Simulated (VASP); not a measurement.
# Re2C (P6_3/mmc) in VASP: further runs

The runs below take Re2C through single point, with r2SCAN.

Program: VASP 6.6.1. These are calculated values, not measurements. Logs are shortened: lines on timing, memory, paths and dates and some standing lists are left out, and cuts for length are marked.

### 1 The cell of the first run

Symmetry: P6_3/mmc, No. 194, hexagonal system. The conventional cell has a = 2.751 Å, b = 2.751 Å, c = 9.591 Å, α = 90.00°, β = 90.00°, γ = 120.00°. Re (site symmetry 3m) has 3 C at 2.09 Å and 10 Re at 2.61 to 2.75 Å within 2.8 Å. Within 2.8 Å of C (site symmetry -6m2) lie 6 Re at 2.09 Å and 6 C at 2.75 Å.

### 2 Single point, r2SCAN (10.48 Å³/atom)

The input, POSCAR:

```
Re2C
1.0
    2.7509427653      0.0000000000      0.0000000000
   -1.3754713826      2.3823863191      0.0000000000
    0.0000000000      0.0000000000      9.5908206184
Re C
4 2
Direct
    0.3333333333      0.6666666667      0.6079347078
    0.6666666667      0.3333333333      0.1079347078
    0.6666666667      0.3333333333      0.3920652922
    0.3333333333      0.6666666667      0.8920652922
    0.3333333333      0.6666666667      0.2500000000
    0.6666666667      0.3333333333      0.7500000000
```

The input, INCAR.step1:

```
SYSTEM = Re2C
PREC = Accurate ; ENCUT = 770
ISMEAR = 0 ; SIGMA = 0.1
LREAL = .False. ; LASPH = .True.
NELM = 120 ; NBANDS = 43
GGA = PE ; ALGO = Normal
EDIFF = 1E-5 ; LWAVE = .True.
LCHARG = .False. ; GGA_COMPAT = .False.
```

The input, INCAR.step2:

```
SYSTEM = Re2C
PREC = Accurate ; ENCUT = 770
EDIFF = 1E-6 ; ISMEAR = 0
SIGMA = 0.1 ; LREAL = .False.
LASPH = .True. ; NELM = 120
ALGO = Normal ; ISIF = 2
LWAVE = .False. ; LCHARG = .False.
METAGGA = R2SCAN ; LMIXTAU = .True.
NBANDS = 43 ; ISTART = 1
GGA_COMPAT = .False.
```

The input, KPOINTS:

```
regular mesh
0
Gamma
  12 12 4
  0 0 0
```

Potentials or basis: VASP PAW PBE potentials, release 64 (Re_sv_GW, C).

On the command line:

```console
cat potpaw_PBE.64/Re_sv_GW/POTCAR potpaw_PBE.64/C/POTCAR > POTCAR
cp INCAR.step1 INCAR
mpirun -np 1 vasp_std > vasp.out
cp INCAR.step2 INCAR
mpirun -np 1 vasp_std > vasp.out
```

OUTCAR:

```text
SYSTEM = Re2C
   PREC = Accurate
   ENCUT = 770
   EDIFF = 1E-6
   ISMEAR = 0
   LREAL = .False.
   LASPH = .True.
   NELM = 120
   ISIF = 2
   METAGGA = R2SCAN
   ISTART = 1

 ion  position               nearest neighbor table
   1  0.333  0.667  0.608-   6 2.09   6 2.09   6 2.09   3 2.61   3 2.61   3 2.61   4 2.73
   2  0.667  0.333  0.108-   5 2.09   5 2.09   5 2.09   4 2.61   4 2.61   4 2.61   3 2.73
   3  0.667  0.333  0.392-   5 2.09   5 2.09   5 2.09   1 2.61   1 2.61   1 2.61   2 2.73
   4  0.333  0.667  0.892-   6 2.09   6 2.09   6 2.09   2 2.61   2 2.61   2 2.61   1 2.73
   5  0.333  0.667  0.250-   2 2.09   3 2.09   2 2.09   3 2.09   2 2.09   3 2.09
   6  0.667  0.333  0.750-   1 2.09   4 2.09   1 2.09   4 2.09   1 2.09   4 2.09

  LATTYP: Found a hexagonal cell.
 ALAT       =     2.7509427653
 C/A-ratio  =     3.4863759215

  Lattice vectors:

 A1 = (   2.7509427653,   0.0000000000,   0.0000000000)
 A2 = (  -1.3754713826,   2.3823863191,   0.0000000000)
 A3 = (   0.0000000000,   0.0000000000,   9.5908206184)

Analysis of symmetry for initial positions (statically):
=====================================================================
 Subroutine PRICEL returns:
 Original cell was already a primitive cell.

 Routine SETGRP: Setting up the symmetry group for a
 hexagonal supercell.

 Subroutine GETGRP returns: Found 24 space group operations
 (whereof 12 operations were pure point group operations)
 out of a pool of 24 trial point group operations.

The static configuration has the point symmetry D_3d.
 The point group associated with its full space group is D_6h.

Analysis of symmetry for dynamics (positions and initial velocities):
=====================================================================
 Subroutine PRICEL returns:
 Original cell was already a primitive cell.

 Routine SETGRP: Setting up the symmetry group for a
 hexagonal supercell.

 Subroutine GETGRP returns: Found 24 space group operations
 (whereof 12 operations were pure point group operations)
 out of a pool of 24 trial point group operations.

The dynamic configuration has the point symmetry D_3d.
 The point group associated with its full space group is D_6h.

 Subroutine INISYM returns: Found 24 space group operations
 (whereof 12 operations are pure point group operations),
 and found     1 'primitive' translations

----------------------------------------------------------------------------------------

                                     Primitive cell

  volume of cell :      62.8564

  direct lattice vectors                    reciprocal lattice vectors
     2.750942765  0.000000000  0.000000000     0.363511743  0.209873603  0.000000000
    -1.375471383  2.382386319  0.000000000     0.000000000  0.419747206  0.000000000
     0.000000000  0.000000000  9.590820618     0.000000000  0.000000000  0.104266365

  length of vectors
     2.750942765  2.750942765  9.590820618     0.419747206  0.419747206  0.104266365

  position of ions in fractional coordinates (direct lattice)
     0.333333333  0.666666667  0.607934708
     0.666666667  0.333333333  0.107934708
     0.666666667  0.333333333  0.392065292
     0.333333333  0.666666667  0.892065292
     0.333333333  0.666666667  0.250000000
     0.666666667  0.333333333  0.750000000

  ion indices of the primitive-cell ions
   primitive index   ion index
                 1           1
                 2           2
                 3           3
                 4           4
                 5           5
                 6           6

----------------------------------------------------------------------------------------

 KPOINTS: regular mesh

Automatic generation of k-mesh.
 Grid dimensions read from file:
 generate k-points for:   12   12    4

 Generating k-lattice:

  Cartesian coordinates                     Fractional coordinates (reciprocal lattice)
     0.030292645  0.017489467  0.000000000     0.083333333 -0.000000000  0.000000000
     0.000000000  0.034978934  0.000000000     0.000000000  0.083333333  0.000000000
     0.000000000  0.000000000  0.026066591     0.000000000  0.000000000  0.250000000

  Length of vectors
     0.034978934  0.034978934  0.026066591

  Shift w.r.t. Gamma in fractional coordinates (k-lattice)
     0.000000000  0.000000000  0.000000000

 Subroutine IBZKPT returns following result:
 ===========================================

 Found     57 irreducible k-points:

 Following reciprocal coordinates:
            Coordinates               Weight
  0.000000  0.000000  0.000000      1.000000
  0.083333  0.000000  0.000000      6.000000
  0.166667  0.000000  0.000000      6.000000
  0.250000  0.000000  0.000000      6.000000
  0.333333  0.000000  0.000000      6.000000
  0.416667  0.000000  0.000000      6.000000
[... 16 lines left out ...]
  0.250000  0.000000  0.250000     12.000000
  0.333333  0.000000  0.250000     12.000000
 [... further k-points ...]
   k-points           NKPTS =     57   k-points in BZ     NKDIM =     57   number of bands    NBANDS=     43
   number of dos      NEDOS =    301   number of ions     NIONS =      6
   total plane-waves  NPLWV =  70560
   dimension x,y,z NGX =    28 NGY =   28 NGZ =   90
   dimension x,y,z NGXF=    56 NGYF=   56 NGZF=  180
   ions per type =               4   2
   NGX,Y,Z   is equivalent  to a cutoff of  16.92, 16.92, 15.60 a.u.
   NGXF,Y,Z  is equivalent  to a cutoff of  33.84, 33.84, 31.20 a.u.
 SYSTEM =  Re2C
   PREC   = accura    normal or accurate (medium, high low for compatibility)
   ISTART =      1    job   : 0-new  1-cont  2-samecut
   ICHARG =      0    charge: 1-file 2-atom 10-const
   ISPIN  =      1    spin polarized calculation?
   LNONCOLLINEAR =      F non collinear calculations
   LSORBIT =      F    spin-orbit coupling
   LASPH  =      T    aspherical Exc in radial PAW
   ENCUT  =  770.0 eV  56.59 Ry    7.52 a.u.   6.22  6.22 21.70*2*pi/ulx,y,z
   NELM   =    120;   NELMIN=  2; NELMDL=  0     # of ELM steps
   EDIFF  = 0.1E-05   stopping-criterion for ELM
   LREAL  =      F    real-space projection
   EDIFFG = 0.1E-04   stopping-criterion for IOM
   NSW    =      0    number of steps for IOM
   IBRION =     -1    ionic relax: 0-MD 1-quasi-New 2-CG
   NFREE  =      0    steps in history (QN), initial steepest desc. (CG)
   ISIF   =      2    stress and relaxation
   ISYM   =      2    0-nonsym 1-usesym 2-fastsym
   POTIM  = 0.5000    time-step for ionic-motion
   TEBEG  =    0.0;   TEEND  =   0.0 temperature during run
   PSTRESS=    0.0 pullay stress
   NELECT =      68.0000    total number of electrons
   NUPDOWN=      -1.0000    fix difference up-down
   EMIN   =  10.00;   EMAX   =-10.00  energy-range for DOS
   EFERMI =   0.00;   METHOD = LEGACY
   ISMEAR =     0;   SIGMA  =   0.10  broadening in eV -4-tet -1-fermi 0-gaus
   EFERMI_NEDOS =   21; number of points for ismear=-14 and -15
   IALGO  =     38    algorithm
   IMIX   =      4    mixing-type and parameters
     AMIX     =   0.40;   BMIX     =  1.00
     AMIX_MAG =   1.60;   BMIX_MAG =  1.00
  volume/ion in A,a.u.               =      10.48        70.70
  Fermi-wavevector in a.u.,A,eV,Ry     =   1.680588  3.175851 38.427976  2.824377
  Thomas-Fermi vector in A             =   2.764296
   LORBIT       =      0    0 simple, 1 ext, 2 COOP (PROOUT), +10 PAW based schemes
   METAGGA = R2SCAN    functional components
   LHFCALC =     F    Hartree Fock is set to
   AEXX    =    0.0000 exact exchange contribution
   IVDW    =     0    specifies the selected vdW correction
   LEPSILON=     F    determine dielectric tensor
   LRPA    =     F    only Hartree local field effects (RPA)
 non-spin polarized calculation
 Gauss-broadening in eV      SIGMA  =   0.10
  energy-cutoff  :      770.00
  volume of cell :       62.86
 maximum number of plane-waves:      3079
 NGX is ok and might be reduce to    28
   NGX = 13   NGY = 13   NGZ = 43

 number of electron      68.0000001 magnetization

 Free energy of the ion-electron system (eV)
  ---------------------------------------------------
  ext. energy  EPLUGINS =         0.00000000
  ---------------------------------------------------
  free energy    TOTEN  =      -236.00705435 eV

  energy without entropy =     -236.00462867  energy(sigma->0) =     -236.00584151

 E-fermi :  14.7892     XC(G=0): -16.1128

 val. band max:       14.7403313254   @ k =   0.2500   0.2500   0.2500
 cond. band min:      14.9031860902   @ k =   0.3333   0.0000   0.0000
 fundamental gap:      0.1628547648
 Fermi energy:        14.7892356800

 k-point     1 :       0.0000    0.0000    0.0000
  band No.  band energies     occupation
      1     -67.8158      2.00000
      2     -67.7891      2.00000
      3     -67.6899      2.00000
      4     -67.6626      2.00000
      5     -29.8034      2.00000
      6     -29.3671      2.00000
[... 35 lines left out ...]
     42      17.8879      0.00000
     43      19.4737      0.00000

 k-point     2 :       0.0833    0.0000    0.0000
  band No.  band energies     occupation
      1     -67.8079      2.00000
      2     -67.7812      2.00000
      3     -67.6858      2.00000
      4     -67.6586      2.00000
      5     -29.7799      2.00000
      6     -29.3487      2.00000
[... 35 lines left out ...]
     42      18.5682      0.00000
     43      19.4464      0.00000

 k-point     3 :       0.1667    0.0000    0.0000
  band No.  band energies     occupation
      1     -67.7861      2.00000
      2     -67.7595      2.00000
      3     -67.6749      2.00000
      4     -67.6480      2.00000
      5     -29.7161      2.00000
      6     -29.3038      2.00000
[... 35 lines left out ...]
     42      19.5761      0.00000
     43      20.1668      0.00000

 k-point     4 :       0.2500    0.0000    0.0000
  band No.  band energies     occupation
      1     -67.7550      2.00000
      2     -67.7288      2.00000
      3     -67.6611      2.00000
      4     -67.6344      2.00000
      5     -29.6358      2.00000
      6     -29.2768      2.00000
[... 863 lines left out ...]
     42      19.7514      0.00000
     43      19.8558      0.00000

 k-point    23 :       0.2500    0.0000    0.2500
  band No.  band energies     occupation
      1     -67.7520      2.00000
      2     -67.7337      2.00000
      3     -67.6560      2.00000
      4     -67.6375      2.00000
      5     -29.6006      2.00000
      6     -29.3726      2.00000
[... 35 lines left out ...]
     42      20.1800      0.00000
     43      20.4100      0.00000

 k-point    24 :       0.3333    0.0000    0.2500
  band No.  band energies     occupation
      1     -67.7190      2.00000
      2     -67.7012      2.00000
      3     -67.6438      2.00000
      4     -67.6257      2.00000
      5     -29.5678      2.00000
      6     -29.4633      2.00000
[... 35 lines left out ...]
     42      20.2132      0.00000
     43      21.1245      0.00000

 [... further k-points ...]

------------------------ aborting loop because EDIFF is reached ----------------------------------------

  FORCE on cell =-STRESS in cart. coord.  units (eV):
  Direction    XX          YY          ZZ          XY          YZ          ZX
  --------------------------------------------------------------------------------------
  -------------------------------------------------------------------------------------
  Total       19.0991376     19.0991376     19.1260173      0.0000000      0.0000000     -0.0000000
  in kB      486.8271955    486.8271955    487.5123454      0.0000000      0.0000000     -0.0000000
  external PRESSURE =     487.0555788 kB  Pullay stress =       0.0000000 kB

 VOLUME and BASIS-vectors are now :
 -----------------------------------------------------------------------------
  energy-cutoff  :      770.00
  volume of cell :       62.86
      direct lattice vectors                 reciprocal lattice vectors
     2.750942765  0.000000000  0.000000000     0.363511743  0.209873603  0.000000000
    -1.375471383  2.382386319  0.000000000     0.000000000  0.419747206  0.000000000
     0.000000000  0.000000000  9.590820618     0.000000000  0.000000000  0.104266365

 POSITION                                       TOTAL-FORCE (eV/Angst)
 -----------------------------------------------------------------------------------
     -0.00000      1.58826      5.83059        -0.000000      0.000000     -0.032350
      1.37547      0.79413      1.03518         0.000000     -0.000000     -0.032350
      1.37547      0.79413      3.76023         0.000000     -0.000000      0.032350
     -0.00000      1.58826      8.55564        -0.000000      0.000000      0.032350
     -0.00000      1.58826      2.39771         0.000000      0.000000     -0.000000
      1.37547      0.79413      7.19312        -0.000000      0.000000     -0.000000
 -----------------------------------------------------------------------------------
    total drift:                               -0.000000      0.000000     -0.000000

  FREE ENERGIE OF THE ION-ELECTRON SYSTEM (eV)
  ---------------------------------------------------
  free  energy   TOTEN  =      -236.0070543479 eV

  energy  without entropy=     -236.0046286656  energy(sigma->0) =     -236.00584151
```

Run time: 12 min. Hardware: 1 thread of Intel Xeon Platinum 8559C (Emerald Rapids), shared host; peak memory 0.43 GiB.

What came out:

```
Free energy            : -236.0071 eV
Pressure               : 48.7 GPa
Largest force          : 0.032 eV/Å
Band gap on the k mesh : zero (bands 34 and 35 overlap by 3.86 eV)
```

Forces on the atoms (eV/Å):
```
Re   0.000  0.000 -0.032
Re   0.000  0.000 -0.032
Re   0.000  0.000  0.032
Re   0.000  0.000  0.032
C    0.000  0.000  0.000
C    0.000  0.000  0.000
```

Levels at points of the mesh, in eV from the Fermi level:
```
           k point  band 32  band 33  band 34  band 35  band 36  band 37
(0.00, 0.00, 0.00)    -2.25    -2.25    -2.09     0.16     0.48     0.48
(0.50, 0.00, 0.00)    -1.08    -0.16     2.19     2.49     3.43     3.75
(0.00, 0.00, 0.50)    -2.50    -1.25    -1.25    -1.25    -1.25     0.88
(0.50, 0.00, 0.50)    -0.76    -0.18    -0.18     3.27     3.27     3.89
```

Caveat: the cell stands under pressure; the PAW data sets were made with another functional, which shifts forces and pressure a little; spin-orbit coupling is left out, which moves the levels of the heavy elements.

### 3 Single point, r2SCAN

This run uses another cell than the first one, of 11.51 Å³/atom.

The input, POSCAR:

```
Re2C
1.0
    2.8467321725      0.0000000000      0.0000000000
   -1.4233660862      2.4653423792      0.0000000000
    0.0000000000      0.0000000000      9.8420205228
Re C
4 2
Direct
    0.3333333333      0.6666666667      0.6082689111
    0.6666666667      0.3333333333      0.1082689111
    0.6666666667      0.3333333333      0.3917310889
    0.3333333333      0.6666666667      0.8917310889
    0.3333333333      0.6666666667      0.2500000000
    0.6666666667      0.3333333333      0.7500000000
```

The input, INCAR.step1:

```
PREC = Accurate
ENCUT = 770
ISMEAR = 0
SIGMA = 0.1
LREAL = False
LASPH = True
NELM = 120
NBANDS = 43
GGA = PE
ALGO = Normal
EDIFF = 1E-5
LWAVE = True
LCHARG = False
GGA_COMPAT = False
```

The input, INCAR.step2:

```
PREC = Accurate
ENCUT = 770
EDIFF = 1E-6
ISMEAR = 0
SIGMA = 0.1
LREAL = False
LASPH = True
NELM = 120
ALGO = Normal
ISIF = 2
LWAVE = False
LCHARG = True
METAGGA = R2SCAN
LMIXTAU = True
LELF = True
LVHAR = True
NBANDS = 43
ISTART = 1
GGA_COMPAT = False
```

The input, KPOINTS:

```
regular mesh
0
Gamma
  12 12 4
```

Potentials or basis: VASP PAW PBE potentials, release 64 (Re_sv_GW, C).

On the command line:

```console
cat potpaw_PBE.64/Re_sv_GW/POTCAR potpaw_PBE.64/C/POTCAR > POTCAR
cp INCAR.step1 INCAR
mpirun -np 1 vasp_std > vasp.out
cp INCAR.step2 INCAR
mpirun -np 1 vasp_std > vasp.out
```

Wall time 11 min (1 thread of Intel Xeon 6975P-C (Granite Rapids), shared host); peak memory 0.44 GiB.

It converged, with:

- Free energy: -236.8714 eV
- Pressure: -0.4 GPa
- Largest force: 0.022 eV/Å
- Band gap on the k mesh: zero (bands 34 and 35 overlap by 3.31 eV)

Forces on the atoms (eV/Å):
```
Re   0.000  0.000 -0.022
Re   0.000  0.000 -0.022
Re   0.000  0.000  0.022
Re   0.000  0.000  0.022
C    0.000  0.000  0.000
C    0.000  0.000  0.000
```

Levels at points of the mesh, in eV from the Fermi level:
| k point | band 32 | band 33 | band 34 | band 35 | band 36 | band 37 |
| --- | --- | --- | --- | --- | --- | --- |
| (0.00, 0.00, 0.00) | -1.97 | -1.97 | -1.96 | 0.36 | 0.40 | 0.40 |
| (0.50, 0.00, 0.00) | -1.10 | -0.20 | 1.86 | 2.18 | 2.90 | 3.18 |
| (0.00, 0.00, 0.50) | -2.20 | -1.12 | -1.12 | -1.12 | -1.12 | 1.02 |
| (0.50, 0.00, 0.50) | -0.74 | -0.17 | -0.17 | 2.76 | 2.76 | 3.30 |

Caveat: the PAW data sets were made with another functional, which shifts forces and pressure a little; spin-orbit coupling is left out, which moves the levels of the heavy elements.

(Part 1 of 2 ends here.)

The gap in the log of VASP goes by the Fermi energy; the results here count the filled bands.